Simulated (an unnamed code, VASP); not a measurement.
**ZrO2 (P2_1/c): VASP beside the unnamed code**

Aim: how closely do two programs agree when they are given the same cell, functional and k mesh? The cell is taken from a series of runs on this material, whose earlier steps may have relaxed, scaled, displaced or heated it; both programs get it as it stands.

Method: plane waves, with VASP 6.6.1 beside it; HSE06, in the unnamed code.

## 1. The structure

Symmetry: P2_1/c, No. 14, monoclinic system. Conventional cell: a = 5.128 Å, b = 5.211 Å, c = 5.296 Å, α = 90.00°, β = 99.61°, γ = 90.00°. Nearest to Zr lie 7 O at 2.05 to 2.25 Å. Zr has 7 O at 2.05 to 2.25 Å nearest. Nearest to O lie 3 Zr at 2.05 to 2.15 Å. Nearest to O lie 4 Zr at 2.15 to 2.25 Å. Nearest to O lie 4 Zr at 2.15 to 2.25 Å. Farther neighbours and most contacts between anions are not listed.

## 2. VASP: single point, HSE06

A single point takes one fixed geometry, so differences don't come from the geometry; what else differs is listed under the comparison.

Lines of VASP's logs that name or quote its potential files are left out.

The run reads the wave functions of an earlier VASP run, which isn't shown here.

Contents of INCAR:

```
SYSTEM = ZrO2
PREC = Accurate
ENCUT = 520
EDIFF = 1E-06
NELM = 100
ISMEAR = 0
SIGMA = 0.01
LREAL = Auto
ALGO = Normal
LHFCALC = .TRUE.
AEXX = 0.25
GGA = PE
HFSCREEN = 0.208
LASPH = .TRUE.
NBANDS = 169
PRECFOCK = Fast
LORBIT = 11
LWAVE = .FALSE.
LCHARG = .FALSE.
ISIF = 2
```

Contents of POSCAR:

```
ZrO2
1.0
   10.2558166300      5.2112279200     -0.0142250000
   -5.1279083200      5.2112279200      0.0071125000
   -0.8766996300      0.0000000000      5.2229316000
Zr O
12 24
Direct
    0.2265300000      0.7302000000      0.7905300000
    0.5598600000      0.3968700000      0.7905300000
    0.8931900000      0.0635400000      0.7905300000
    0.0887100000      0.4545600000      0.2905300000
    0.4220400000      0.1212300000      0.2905300000
    0.7553700000      0.7879000000      0.2905300000
    0.2446300000      0.2121000000      0.7094700000
    0.5779600000      0.8787700000      0.7094700000
    0.9112900000      0.5454400000      0.7094700000
    0.1068100000      0.9364600000      0.2094700000
    0.4401400000      0.6031300000      0.2094700000
    0.7734700000      0.2698000000      0.2094700000
    0.0778300000      0.0856900000      0.8413500000
    0.4111700000      0.7523600000      0.8413500000
    0.7445000000      0.4190200000      0.8413500000
    0.1354800000      0.2009900000      0.3413500000
    0.4688200000      0.8676600000      0.3413500000
    0.8021500000      0.5343200000      0.3413500000
    0.2696900000      0.9880300000      0.0204900000
    0.6030200000      0.6547000000      0.0204900000
    0.9363500000      0.3213700000      0.0204900000
    0.0687900000      0.6889200000      0.4795100000
    0.4021300000      0.3555900000      0.4795100000
    0.7354600000      0.0222600000      0.4795100000
    0.2645400000      0.9777400000      0.5204900000
    0.5978700000      0.6444100000      0.5204900000
    0.9312100000      0.3110800000      0.5204900000
    0.0636500000      0.6786300000      0.9795100000
    0.3969800000      0.3453000000      0.9795100000
    0.7303100000      0.0119700000      0.9795100000
    0.1978500000      0.4656800000      0.6586500000
    0.5311800000      0.1323400000      0.6586500000
    0.8645200000      0.7990100000      0.6586500000
    0.2555000000      0.5809800000      0.1586500000
    0.5888300000      0.2476400000      0.1586500000
    0.9221700000      0.9143100000      0.1586500000
```

Contents of KPOINTS:

```
Automatic mesh
0
Gamma
1 1 2
0 0 0
```

The projector-augmented-wave data sets are Zr_sv and O (PBE family, release 64).

Run with:

```
> export OMP_NUM_THREADS=5
> mpirun -np 1 vasp_std
```

Numbers of over 12 decimals in the logs are rounded to 6 here.

What it wrote:

```text
[banner, memory and clock lines left out]
running    1 mpi-ranks, on    1 nodes
[...]
Offloading initialized ...    1 GPUs detected
[...]
LDA part: xc-table for (Slater+PW92), standard interpolation
 found WAVECAR, reading the header
 POSCAR, INCAR and KPOINTS ok, starting setup
[...]
reading WAVECAR
 the WAVECAR file was read successfully
 initial charge from wavefunction
 entering main loop
       N       E                     dE             d eps       ncg     rms          rms(c)
DAV:   1    -0.417729843775E+03   -0.41773E+03   -0.11247E+01   744   0.103E+01    0.918E+00
DAV:   2    -0.417659680598E+03    0.70163E-01   -0.63120E-01   728   0.285E+00    0.614E+00
DAV:   3    -0.417569858649E+03    0.89822E-01   -0.27815E-01   760   0.160E+00    0.305E+00
DAV:   4    -0.417565828789E+03    0.40299E-02   -0.54193E-02   879   0.569E-01    0.154E+00
[...]
DAV:  12    -0.417560482543E+03   -0.20537E-05   -0.92370E-07   431   0.377E-03    0.118E-02
DAV:  13    -0.417560483892E+03   -0.13488E-05   -0.39420E-07   423   0.205E-03    0.675E-03
DAV:  14    -0.417560484686E+03   -0.79392E-06   -0.20784E-07   407   0.136E-03
   1 F= -.41756048E+03 E0= -.41756048E+03  d E =-.117016E-41
```

OUTCAR, selected parts (step 2):

```text
  Total        1.5853629      2.4702004      2.1170861      0.2331206     -0.0083280      0.4696432
  in kB        6.0677054      9.4542697      8.1027848      0.8922293     -0.0318741      1.7974792
  external PRESSURE =       7.8749200 kB  Pullay stress =       0.0000000 kB

 POSITION                                       TOTAL-FORCE (eV/Angst)
 -----------------------------------------------------------------------------------
     -2.11421      4.98574      4.13086         0.164641      0.097122     -0.206074
      3.01365      4.98574      4.12374         0.166082      0.097596     -0.205676
      8.14151      4.98574      4.11663         0.166659      0.098648     -0.205390
     -1.67586      2.83110      1.51939         0.052829     -0.036391      0.191242
      3.45200      2.83110      1.51228         0.054790     -0.036092      0.191257
      3.45195      8.04233      1.51228         0.056050     -0.035044      0.191243
      0.79926      2.38012      3.70354        -0.056050      0.035044     -0.191243
      0.79921      7.59135      3.70354        -0.054790      0.036092     -0.191257
      5.92706      7.59135      3.69643        -0.052829      0.036391     -0.191242
     -3.89030      5.43672      1.09919        -0.166659     -0.098648      0.205390
      1.23756      5.43672      1.09208        -0.166082     -0.097596      0.205676
      6.36541      5.43672      1.08496        -0.164641     -0.097122      0.206074
     -0.37881      0.85214      4.39382         0.028529     -0.035178     -0.004669
     -0.37876      6.06342      4.39382         0.027857     -0.036562     -0.004352
[...]
-----------------------------------------------------------------------------------
    total drift:                               -0.000014     -0.000003     -0.000022

  FREE ENERGIE OF THE ION-ELECTRON SYSTEM (eV)
  ---------------------------------------------------
  free  energy   TOTEN  =      -417.5604846860 eV

  energy  without entropy=     -417.5604846860  energy(sigma->0) =     -417.56048469

[... 3 further parts left out ...]
[key lines of the parts left out:]
E-fermi :   5.0297
```

The run ends at a pressure of 0.79 GPa, with forces up to 0.28 eV/Å.

## 3. The unnamed code: single point, HSE06

The unnamed code runs on its PAW soft_1 files.

The same cell, functional and mesh now go to the unnamed code.

Contents of input.yaml:

```yaml
crystal:
  lattice:
    - [10.25581663, 5.21122792, -0.014225]
    - [-5.12790832, 5.21122792, 0.0071125]
    - [-0.87669963, 0.0, 5.2229316]
  atoms:
    - { symbol: Zr, position: [0.2265256666667, 0.730203, 0.790526] }
    - { symbol: Zr, position: [0.559859, 0.3968696666667, 0.790526] }
    - { symbol: Zr, position: [0.8931923333333, 0.06353633333333, 0.790526] }
    - { symbol: Zr, position: [0.08870666666667, 0.454565, 0.290526] }
    - { symbol: Zr, position: [0.42204, 0.1212316666667, 0.290526] }
    - { symbol: Zr, position: [0.7553733333333, 0.7878983333333, 0.290526] }
    - { symbol: Zr, position: [0.2446266666667, 0.2121016666667, 0.709474] }
    - { symbol: Zr, position: [0.57796, 0.8787683333333, 0.709474] }
    - { symbol: Zr, position: [0.9112933333333, 0.545435, 0.709474] }
    - { symbol: Zr, position: [0.1068076666667, 0.9364636666667, 0.209474] }
    - { symbol: Zr, position: [0.440141, 0.6031303333333, 0.209474] }
    - { symbol: Zr, position: [0.7734743333333, 0.269797, 0.209474] }
    - { symbol: O, position: [0.07783433333333, 0.08569033333333, 0.841347] }
    - { symbol: O, position: [0.4111676666667, 0.752357, 0.841347] }
    - { symbol: O, position: [0.744501, 0.4190236666667, 0.841347] }
    - { symbol: O, position: [0.1354846666667, 0.200991, 0.341347] }
    - { symbol: O, position: [0.468818, 0.8676576666667, 0.341347] }
    - { symbol: O, position: [0.8021513333333, 0.5343243333333, 0.341347] }
    - { symbol: O, position: [0.2696856666667, 0.9880323333333, 0.020487] }
    - { symbol: O, position: [0.603019, 0.654699, 0.020487] }
    - { symbol: O, position: [0.9363523333333, 0.3213656666667, 0.020487] }
    - { symbol: O, position: [0.068793, 0.688925, 0.479513] }
    - { symbol: O, position: [0.4021263333333, 0.3555916666667, 0.479513] }
    - { symbol: O, position: [0.7354596666667, 0.02225833333333, 0.479513] }
    - { symbol: O, position: [0.2645403333333, 0.9777416666667, 0.520487] }
    - { symbol: O, position: [0.5978736666667, 0.6444083333333, 0.520487] }
    - { symbol: O, position: [0.931207, 0.311075, 0.520487] }
    - { symbol: O, position: [0.06364766666667, 0.6786343333333, 0.979513] }
    - { symbol: O, position: [0.396981, 0.345301, 0.979513] }
    - { symbol: O, position: [0.7303143333333, 0.01196766666667, 0.979513] }
    - { symbol: O, position: [0.1978486666667, 0.4656756666667, 0.658653] }
    - { symbol: O, position: [0.531182, 0.1323423333333, 0.658653] }
    - { symbol: O, position: [0.8645153333333, 0.799009, 0.658653] }
    - { symbol: O, position: [0.255499, 0.5809763333333, 0.158653] }
    - { symbol: O, position: [0.5888323333333, 0.247643, 0.158653] }
    - { symbol: O, position: [0.9221656666667, 0.9143096666667, 0.158653] }
basis:
  ecutwfc: 420.0
  ecutrho_ratio: 4
  xc_grid: 2
  fft_grid_basis: typed
  precision: f64
kpoints:
  mp_grid: { grid: [1, 1, 2] }
  band_path: { path: [VBM, CBM], npoints: 1 }
hamiltonian:
  xc: hse06
  pseudopotentials:
    kind: paw
    paw: { folder: soft_1, O: "soft_1/O.paw", Zr: "soft_1/Zr.paw" }
scf:
  max_iter: 80
  occupations: { method: fixed }
output:
  forces: true
checkpoint:
  write: "../host.hyb.run"
  compress: false
  write_wavefunctions: true
  write_every: 100000
```

Run with:

```
> dft run input.yaml --threads 32 --pin off --max-ram 84787MiB --backend cuda --events-out ev --progress --plain --runs-dir out --max-vram 78GiB
```

What it wrote:

```text
exact exchange: scf.exx.singularity resolves to wigner_seitz, which cuts the screened interaction at the faces of the exchange supercell's Wigner-Seitz cell, so that each pair interacts once, at the shortest of its separations (the periodic images that this leaves out come, for a point-like exchange hole, to about 0.034 eV on a filled level). The cut falls within the interaction's reach, and what an exchange supercel
Engine: dft, aarch64-unknown-linux-gnu
Pseudopotentials: kind: paw
Pseudopotential: Zr, paw, valence charge 12, recommended cutoff 420 eV (normal), soft_1/Zr.paw
Pseudopotential: O, paw, valence charge 6, recommended cutoff 420 eV (normal), soft_1/O.paw
Functional definition: HSE06
  parameter a = 0.25
  parameter omega = 0.11/bohr
  exchange = pbe_x - a*pbe_x_sr(omega) + a*exact_x_sr(omega)
  correlation = pbe_c
davidson cushion auto → on  (no smearing: the cushion is to keep the highest requested band from converging to the state above it; pin scf.eigensolver.cushion to override)
[...]
Crystal: 36 atoms, lattice volume = 418.615 Å³
Basis set: ecut = 420 eV, 8169 PW (Γ), exchange–correlation on 160×100×72 points (8 copies of the dense FFT grid, shifted against one another)
Bands: 180, of which v1, the nominal top of the filled ones, is band 144 counted from 1 (143 counted from 0)
Symmetry: 6 space group operations
Space group: P21/c (ITA 14), of the structure as read, at distance tolerance 7.5e-5 Å
k-points: 2
Non-local potential: Zr, projectors of the file, l = 0: 3, l = 1: 2, l = 2: 2, l = 3: 1
Non-local potential: O, projectors of the file, l = 0: 2, l = 1: 2, l = 2: 1
PAW form: soft (Blöchl's): semilocal exchange-correlation on the pseudo side does not see the compensation charge
PAW frozen core: Zr, regenerated for the run's functional, and the local potential with it (the file was generated under x = pbe(κ = 0.804, μ = 0.219515), c = pbe(β = 0.066725))
PAW frozen core: O, regenerated for the run's functional, and the local potential with it (the file was generated under x = pbe(κ = 0.804, μ = 0.219515), c = pbe(β = 0.066725))
PAW one-centre angular grid: Zr, 590 points (default); XC on 64 Gauss nodes
PAW one-centre angular grid: O, 110 points (default); XC on 96 Gauss nodes
Initial density: superposition of atomic densities (chi_scale 0.1, normalization cell, long waves kept (reshape's long-wave potential 0.02 eV rms))
Initial wavefunctions: pseudopotential atomic-orbital guess
[...]
Functional: x = pbe(κ = 0.804, μ = 0.219515), c = pbe(β = 0.066725), warm-up for x = pbe(κ = 0.804, μ = 0.219515) + 0.25 (exact − pbe) at short range (hse, ω = 0.207870 Å⁻¹), c = pbe(β = 0.066725); HSE06 as pw.x's `hse` composes it (authors' and Libxc's form: `xc: wpbeh`)
SCF iter   1: F=—  HF=-63889.613347 eV  |Δ(HF+E_count)|=         —  Δρ=5.61e-2  dr2=1.33e1  Hψ=1073
preconditioner: auto → none  [insulator: Δε(μ)=4.038 eV  Ē_g=16.916 eV  n_scr=116 (ndim 8)  ℏωp=29.5 eV  f_vac=0.000]
SCF iter   2: F=—  HF=-63888.836183 eV  |Δ(HF+E_count)|=   7.77e-1  Δρ=3.84e-2  dr2=3.39e0  Hψ=1029
[...]
SCF iter   6: F=-63888.781705 eV  HF=-63888.781614 eV  |Δ(HF+E_count)|=   6.55e-3  Δρ=5.11e-4  dr2=5.57e-4  Hψ=879
SCF 1 stopped early in 6 iterations: F = -63888.781705 eV  dr2 = 5.57e-4
  greatest PAW one-centre occupation: 0.997 electrons in one spin orbital (limit 2), on the Zr atom at site 11 (counted from 0), in its partial waves of l = 0
[...]
Exchange kernel: α = 0.2500, screened, ω = 0.2079 Å⁻¹, Wigner–Seitz truncation, v(0) = 855.2873 eV·Å³, q-mesh 1×1×2, nearest image of the exchange supercell L = 7.31 Å, pair-density grid 54×36×27, without the augmentation charges, whose exchange is taken in its separable form by FFT convolution over the k-point mesh (sized by the pseudopotential files, 75×48×36 at the most), smooth part of the exact exchange by densi
Frozen-core exchange: fock
SCF iter   1: F=—  HF=-63915.067986 eV  |Δ(HF+E_count)|=         —  Δρ=1.35e-2  dr2=1.21e0  Hψ=1829
preconditioner: auto → none  [insulator: Δε(μ)=5.928 eV  Ē_g=19.385 eV  n_scr=116 (ndim 8)  ℏωp=29.5 eV  f_vac=0.026]
SCF iter   2: F=—  HF=-63914.658072 eV  |Δ(HF+E_count)|=   4.10e-1  Δρ=3.13e-3  dr2=4.79e-2  Hψ=1636
[...]
SCF iter   6: F=-63914.821888 eV  HF=-63914.821917 eV  |Δ(HF+E_count)|=   1.57e-4  Δρ=9.21e-5  dr2=4.03e-5  Hψ=951
SCF 2 stopped early in 6 iterations: F = -63914.821888 eV  dr2 = 4.03e-5
  Residual-converged pass: ⟨swp⟩=4.0  Hψ=1200  notcnv=0  max |occ|·‖R‖ = 5.1e-6 eV (tolerance 6.7e-6 eV)  dr2=4.15e-5  dr2_onsite=1.02e-6  max |Δocc| = 0.0e0
  greatest PAW one-centre occupation: 0.999 electrons in one spin orbital (limit 2), on the Zr atom at site 11 (counted from 0), in its partial waves of l = 0
hybrid outer 1: dexx = +1.926e-1 eV, tail = 2.92e-4 eV
[...]
Exchange kernel: α = 0.2500, screened, ω = 0.2079 Å⁻¹, Wigner–Seitz truncation, v(0) = 855.2873 eV·Å³, q-mesh 1×1×2, nearest image of the exchange supercell L = 7.31 Å, pair-density grid 54×36×27, without the augmentation charges, whose exchange is taken in its separable form by FFT convolution over the k-point mesh (sized by the pseudopotential files, 75×48×36 at the most), smooth part of the exact exchange by densi
Frozen-core exchange: fock
SCF iter   1: F=—  HF=-63914.820328 eV  |Δ(HF+E_count)|=         —  Δρ=9.71e-5  dr2=3.42e-5  Hψ=822
[...]
SCF iter   2: F=—  HF=-63914.820324 eV  |Δ(HF+E_count)|=   3.93e-6  Δρ=3.01e-5  dr2=3.01e-6  Hψ=1028
SCF iter   3: F=—  HF=-63914.820332 eV  |Δ(HF+E_count)|=   7.48e-6  Δρ=2.91e-5  dr2=3.18e-6  Hψ=1111
SCF iter   4: F=—  HF=-63914.820331 eV  |Δ(HF+E_count)|=   8.59e-7  Δρ=3.61e-6  dr2=8.35e-8  Hψ=976
SCF iter   5: F=—  HF=-63914.820331 eV  |Δ(HF+E_count)|=   4.18e-7  Δρ=3.59e-6  dr2=6.33e-8  Hψ=1200
SCF iter   6: F=—  HF=-63914.820331 eV  |Δ(HF+E_count)|=   5.70e-8  Δρ=2.37e-6  dr2=2.69e-8  Hψ=955
SCF iter   7: F=—  HF=-63914.820331 eV  |Δ(HF+E_count)|=   6.57e-9  Δρ=4.45e-7  dr2=1.03e-8  Hψ=925
SCF iter   8: F=-63914.820331 eV  HF=-63914.820331 eV  |Δ(HF+E_count)|=   3.03e-8  Δρ=5.75e-7  dr2=1.20e-9 sched 1.00e-12)  Hψ=950
SCF 3 converged in 8 iterations: F = -63914.820331 eV  dr2 = 1.20e-9
  Residual-converged pass: ⟨swp⟩=2.0  Hψ=683  notcnv=0  max |occ|·‖R‖ = 1.7e-6 eV (tolerance 1.9e-6 eV)  dr2=1.26e-9  dr2_onsite=6.60e-11  max |Δocc| = 0.0e0
hybrid outer 2: dexx = +8.389e-6 eV, tail = 4.86e-8 eV, Δε = 1.77e-3 eV (about 2.74e-5 eV left of the loop's levels), ΔF = 1.16e-2 eV/Å (tail 7.42e-4)
[...]
NSCF: frozen V_eff on 112 k-points
[...]
NSCF: frozen V_eff on 112 k-points
[...]
NSCF: frozen V_eff on 112 k-points
[...]
NSCF: frozen V_eff on 112 k-points
[...]
NSCF: frozen V_eff on 112 k-points
[...]
NSCF: frozen V_eff on 108 k-points
[...]
NSCF: frozen V_eff on 30 k-points
[...]
NSCF: frozen V_eff on 42 k-points
[...]
NSCF: frozen V_eff on 20 k-points
[...]
NSCF: frozen V_eff on 2 k-points
hybrid SCF converged: 2 outer / 14 inner (+6 warm-up), last move |dexx| = 8.39e-6 eV, tail = 4.86e-8 eV
Stability not checked: this state was not tested for a lower state beside it, because the functional holds exact exchange (a hybrid, or Hartree-Fock), whose exchange loop this test does not read (fock_operator; see scf.lower_state_search)
Free energy (F): -63914.820331 eV
Frozen-core exchange: fock
Harris-Foulkes:  -63914.820331 eV  (|F-HF|=1.02e-9)
Internal energy: -63914.820331 eV  (E = F + TS)
E sigma→0 (E₀):  -63914.820331 eV
Fermi energy:    9.550368 eV
--- Per-component energies (eV) ---
  E_band       = -1638.573050
  E_kinetic    = 7894.618055
  E_local      = -14781.360850  (includes V_loc(G=0)·N_el)
  E_nonlocal   = 2073.930843
  E_hartree    = 5162.858653
  E_xc         = -2891.322408
  E_vxc        = -3520.631027  (∫ρ·V_xc dr)
  E_exx        = -851.171080  (= α·E_x^exact, valence–valence)
  E_paw        = -39351.979882  (= ΣΔE_a)
  E_vpaw       = -1928.522913  (= ΣTr[D̂ρ^β])
  E_aug_tail   = 0.018191  (compensation charges beyond the density's cutoff)
  E_ewald      = -21165.042784
  E_core_change = -5.369073  (= ΣΔE_core)
  E_smearing   = -0.000000  (= −TS)
  E_closure    = 0.000002  (closes the sum)
  Σ components = -63914.820331   (vs F -63914.820331, Δ=-1.46e-11)
--- Forces (eV/Å), atoms counted from 1 ---
  atom   1  Zr     0.19059726     0.07725909    -0.19744802
  atom   2  Zr     0.19059726     0.07725909    -0.19744802
  atom   3  Zr     0.19059726     0.07725909    -0.19744802
  atom   4  Zr     0.08313434    -0.01795932     0.20629254
  atom   5  Zr     0.08313434    -0.01795932     0.20629254
  atom   6  Zr     0.08313434    -0.01795932     0.20629254
  [... 30 more lines of this table ...]
  max |Σ_I F_I| component: 1.80e-16 eV/Å
--- Band table (eV) ---
  k-point 0: bands = ["-40.7382", "-40.7084", "-40.7084", "-40.6856", "-40.6856", "-40.6640", "-40.6624", "-40.6624", "-40.6557", "-40.6555", "-40.6555", "-40.6541", "-18.1501", "-18.0869", "-18.0739"
  k-point 1: bands = ["-40.7000", "-40.6997", "-40.6951", "-40.6951", "-40.6820", "-40.6820", "-40.6739", "-40.6739", "-40.6608", "-40.6608", "-40.6564", "-40.6561", "-18.0825", "-18.0825", "-18.0286"
  guard bands above this table: 17 of the run's 180 bands. The solve was not asked for them (output.publish_guard_bands: true or output.eigenvalues: true publishes all)
```

Elapsed: 12 min, on 1 × NVIDIA GB200 (shared by up to 2 runs) with 32 threads of Arm Neoverse V2, shared host; peak memory 1.9 GiB.

In the SCF lines HF is the Harris–Foulkes energy and dr2 the Hartree energy of the density residual, in eV; the loop may stop once dr2 is under the threshold and the program's other checks hold. Hψ counts applications of the Hamiltonian.

## 4. Side by side

Known differences besides the potentials themselves: exact exchange at q = 0 is treated differently, which shows on coarse meshes; VASP keeps PBE cores, the unnamed code makes them for the functional; fixed occupations in the unnamed code, narrow Gaussian smearing in VASP; the cutoff is 420 eV in the unnamed code and 520 eV in VASP (PREC = Accurate, projectors in real space); VASP takes a coarser grid for exact exchange (PRECFOCK = Fast). Total energies have different zeros and are not compared.

Compared:

```
              quantity  unnamed  VASP  difference
gap on the k mesh (eV)   5.601  5.605      -0.003
```

Forces on 10 of the 36 atoms, those with the largest forces and the largest differences (eV/Å; atoms numbered as in POSCAR):

```
atom        unnamed x, y, z           VASP x, y, z
 Zr1   0.191, 0.077, -0.197   0.165, 0.097, -0.206
 Zr2   0.191, 0.077, -0.197   0.166, 0.098, -0.206
 Zr3   0.191, 0.077, -0.197   0.167, 0.099, -0.205
 Zr4   0.083, -0.018, 0.206   0.053, -0.036, 0.191
 Zr8  -0.083, 0.018, -0.206  -0.055, 0.036, -0.191
 Zr9  -0.083, 0.018, -0.206  -0.053, 0.036, -0.191
Zr10  -0.191, -0.077, 0.197  -0.167, -0.099, 0.205
Zr11  -0.191, -0.077, 0.197  -0.166, -0.098, 0.206
Zr12  -0.191, -0.077, 0.197  -0.165, -0.097, 0.206
 O24   0.215, 0.022, -0.128   0.205, 0.016, -0.128
```

The forces differ by 14 meV/Å r.m.s., which is 11.7 % of the r.m.s. force of 0.116 eV/Å (both taken over all components). A gap on the mesh is an upper bound, since the band edges may lie between its points.

## 5. Results

```
r.m.s. force difference (single point, HSE06) : 14 meV/Å
```

In words: The r.m.s. force difference is 14 meV/Å (single point, HSE06), beyond the 12 meV/Å picked in this series as the mark of a large difference. What causes the difference of the single point, HSE06 pair stays open here. Such differences can come from data sets, numerical settings and the points named under the comparisons, not from the functional's error against experiment.

[Lines on the potential files, build, host, timing and source positions are cut from VASP's logs without a mark.]

[Logs are printed without paths, hosts, clocks, repeated set-up lines and the standing remarks that a program may print on its own settings, such as how far it seeks lower states.]

[Hosts, paths, dates, database ids (printed as entryN), source tags and the programs' standing remarks are cut or masked in the printed files.]

[VASP runs that did not converge can be left out without a line of their own.]
